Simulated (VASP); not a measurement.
# How U changes TaMn, part 4 of 4

What does DFT+U do to TaMn? The cell is invented: it takes the structure of a Materials Project entry for VCr (space group 65 there), with all of its atoms replaced by other elements, volume scaled by an estimate. It may not be a known or stable phase.

VASP 6.6.1, plane waves and PAW; the level of theory is named at each step.

Still holding for the runs below: The magnetic state follows from one typed start and may not be the lowest. The k-mesh is coarse for a metal. A U on the itinerant d states of such a compound is hard to justify; it moves the bands at the Fermi level and favours large moments.

So far. Step 10 (Series over U, start order AFM, U 5): Energy at zero smearing: -33.31127 eV. Step 10 (Series over U, start order AFM, U 5): The run ends at a pressure of 34.84 GPa.

### 11. Series over U, start order fm, U 8 (continued)

Level of this step: PBE, DFT+U (Mn d 8 eV), spin-polarised from a ferromagnetic start; plane waves and PAW (Ta, Mn); invented cell (VASP).

From OUTCAR (step 11):

```text
  Total       18.0679181      5.9834841     24.6236174      0.0000000      0.0000000      0.0000000
  in kB      497.6574914    164.8073491    678.2257692      0.0000000      0.0000000      0.0000000
  external PRESSURE =     446.8968699 kB  Pullay stress =       0.0000000 kB

 POSITION                                       TOTAL-FORCE (eV/Angst)
 -----------------------------------------------------------------------------------
      1.58040      0.00000      2.00285        -0.000000     -0.000000     -0.000000
      1.58040      0.00000      6.00854         0.000000     -0.000000     -0.000000
      0.00000      0.00000      0.00000         0.000000      0.000000      0.000000
      0.00000      0.00000      4.00569         0.000000      0.000000      0.000000
 -----------------------------------------------------------------------------------
    total drift:                                0.000000      0.000000      0.000000

  FREE ENERGIE OF THE ION-ELECTRON SYSTEM (eV)
  ---------------------------------------------------
  free  energy   TOTEN  =       -30.7087354679 eV

  energy  without entropy=      -30.7072757869  energy(sigma->0) =      -30.70824891

 magnetization (x)
# of ion       s       p       d       tot
------------------------------------------
    1       -0.055  -0.111  -0.549  -0.716
    2       -0.055  -0.111  -0.549  -0.716
    3        0.032   0.001   4.233   4.267
    4        0.032   0.001   4.233   4.267
--------------------------------------------------
tot         -0.047  -0.219   7.368   7.102

[... 2 parts as in an earlier step ...]

[... 1 further part left out ...]
[key lines of the parts left out:]
E-fermi :   7.0332
```

Spin moment in the PAW sphere by atom:

```tsv
atom	spin moment in the PAW sphere (μB)
Ta1	-0.72
Ta2	-0.72
Mn3	4.27
Mn4	4.27
```

Energy at zero smearing: -30.70825 eV.

The run ends at a pressure of 44.69 GPa.

### 12. Series over U, start order AFM, U 8

This step: PBE, DFT+U (Mn d 8 eV), spin-polarised from an antiferromagnetic start; plane waves and PAW (Ta, Mn); invented cell (VASP 6.6.1).

File INCAR:

```
SYSTEM = TaMn
PREC = Accurate
ENCUT = 350
EDIFF = 1E-06
NELM = 150
ISMEAR = 1
SIGMA = 0.1
LREAL = .FALSE.
ALGO = Normal
GGA = PE
NBANDS = 28
ISPIN = 2
MAGMOM = 0 0 4 -4
LDAU = .TRUE.
LDAUTYPE = 2
LDAUL = -1 2
LDAUU = 0 8
LDAUJ = 0 0
LDAUPRINT = 1
LASPH = .TRUE.
LMAXMIX = 4
LORBIT = 11
LWAVE = .FALSE.
LCHARG = .FALSE.
AMIX = 0.2
BMIX = 1E-04
AMIX_MAG = 0.8
BMIX_MAG = 1E-04
NEDOS = 1200
```

File POSCAR:

```
TaMn
1.0
    1.5803998169     -2.2971203963      0.0000000000
    1.5803998169      2.2971203963      0.0000000000
    0.0000000000      0.0000000000      8.0113817428
Ta Mn
2 2
Direct
    0.5000000000      0.5000000000      0.2500000000
    0.5000000000      0.5000000000      0.7500000000
    0.0000000000      0.0000000000      0.0000000000
    0.0000000000      0.0000000000      0.5000000000
```

File KPOINTS:

```
Automatic mesh
0
Gamma
7 7 2
0 0 0
```

The projector-augmented-wave data sets are Ta and Mn (PBE family, release 64).

Launch:

```sh
mpirun -np 1 vasp_std
```

What it wrote:

```text
[... set-up lines as in an earlier step ...]
 entering main loop
       N       E                     dE             d eps       ncg     rms          rms(c)
DAV:   1     0.123704301079E+03    0.12370E+03   -0.73667E+03  3712   0.648E+02
DAV:   2    -0.205298849569E+02   -0.14423E+03   -0.13137E+03  3696   0.181E+02
DAV:   3    -0.316482297253E+02   -0.11118E+02   -0.10458E+02  4820   0.652E+01
DAV:   4    -0.319965042595E+02   -0.34827E+00   -0.34609E+00  4812   0.107E+01
[...]
DAV:  15    -0.308123191154E+02   -0.62795E-05   -0.68377E-06  5632   0.253E-02    0.810E-03
DAV:  16    -0.308123208870E+02   -0.17715E-05   -0.65325E-07  2468   0.659E-03    0.347E-03
DAV:  17    -0.308123203133E+02    0.57365E-06   -0.23739E-07  2424   0.446E-03
   1 F= -.30812320E+02 E0= -.30811636E+02  d E =-.205293E-02  mag=     0.0000
```

Run time: 98 s. Hardware: 1 MPI rank of AMD EPYC 7R43, shared host; peak memory 0.15 GiB.

From OUTCAR (step 12):

```text
  Total       19.6052313      6.0721182     22.9767904      0.0000000      0.0000000      0.0000000
  in kB      540.0007982    167.2486612    632.8660422      0.0000000      0.0000000      0.0000000
  external PRESSURE =     446.7051672 kB  Pullay stress =       0.0000000 kB

 POSITION                                       TOTAL-FORCE (eV/Angst)
 -----------------------------------------------------------------------------------
      1.58040      0.00000      2.00285         0.000000      0.000000      0.000000
      1.58040      0.00000      6.00854        -0.000000      0.000000      0.000000
      0.00000      0.00000      0.00000         0.000000     -0.000000     -0.000000
      0.00000      0.00000      4.00569        -0.000000     -0.000000     -0.000000
 -----------------------------------------------------------------------------------
    total drift:                                0.000000      0.000000      0.000000

  FREE ENERGIE OF THE ION-ELECTRON SYSTEM (eV)
  ---------------------------------------------------
  free  energy   TOTEN  =       -30.8123203133 eV

  energy  without entropy=      -30.8102673826  energy(sigma->0) =      -30.81163600

 magnetization (x)
# of ion       s       p       d       tot
------------------------------------------
    1        0.000   0.000   0.000   0.000
    2        0.000   0.000   0.000   0.000
    3        0.035   0.021   4.248   4.305
    4       -0.035  -0.021  -4.248  -4.305
--------------------------------------------------
tot          0.000   0.000   0.000   0.000

[... 2 parts as in an earlier step ...]

[... 1 further part left out ...]
[key lines of the parts left out:]
E-fermi :   7.0488
```

Energy at zero smearing: -30.81164 eV.

The run ends at a pressure of 44.67 GPa.

### 13. Summary

This step: DFT+U series, PBE; plane waves and PAW; invented cell (VASP 6.6.1).

Derived from the runs above.

Energies at different U are not comparable. U series, by row:

```tsv
U (eV)	J (eV)	LDAUTYPE	start	energy (eV/atom)	mean moment (μB)	gap on the mesh (eV)	pressure (GPa)
0	0	-	fm	-10.37	0.548	0	-0.2355
0	0	-	afm	-10.36	0.403	0	-0.6649
3	0	2	fm	-8.932	3.266	0	23.27
3	0	2	afm	-8.938	3.131	0	21.7
4	0.5	1	fm	-8.764	3.463	0	26.89
4	0.5	1	afm	-8.767	3.263	0	23.93
5	0	2	fm	-8.324	3.789	0	33.64
5	0	2	afm	-8.328	3.872	0	34.84
8	0	2	fm	-7.677	4.267	0	44.69
8	0	2	afm	-7.703	4.305	0	44.67
```

### 14. Results

| Quantity | Value |
| --- | --- |
| U = 0 eV, J = 0 eV, fm start | mean size of the moments 0.55 μB |
| U = 0 eV, J = 0 eV, afm start | mean size of the moments 0.40 μB |
| U = 3 eV, J = 0 eV, fm start | mean size of the moments 3.27 μB |
| U = 3 eV, J = 0 eV, afm start | mean size of the moments 3.13 μB |
| U = 4 eV, J = 0.5 eV, fm start | mean size of the moments 3.46 μB |
| U = 4 eV, J = 0.5 eV, afm start | mean size of the moments 3.26 μB |
| U = 5 eV, J = 0 eV, fm start | mean size of the moments 3.79 μB |
| U = 5 eV, J = 0 eV, afm start | mean size of the moments 3.87 μB |
| U = 8 eV, J = 0 eV, fm start | mean size of the moments 4.27 μB |
| U = 8 eV, J = 0 eV, afm start | mean size of the moments 4.30 μB |

For the ferromagnetic start without J, from U = 0 to 8 eV the mean moment goes from 0.55 to 4.27 μB, the cell stays metallic, and the pressure goes from -0.2 to 44.7 GPa. The run without U also lacks LASPH, so its row differs in more than U. A jump between neighbouring rows can also mean that the runs ended in different spin or orbital states. U acts inside the PAW spheres, so the same number means something else in a code with other projectors.

[Lines on the potential files, build, host, timing and source positions are cut from VASP's logs without a mark.]

[Logs are printed without paths, hosts, clocks, repeated set-up lines and the standing remarks that a program may print on its own settings, such as how far it seeks lower states.]

[Hosts, paths, dates, database ids (printed as entryN), source tags and the programs' standing remarks are cut or masked in the printed files.]

[Runs that stopped without an error message from VASP are left out.]

[In band tables of VASP the shares of atoms and orbitals are scaled to a sum of 1 inside the atoms' spheres.]
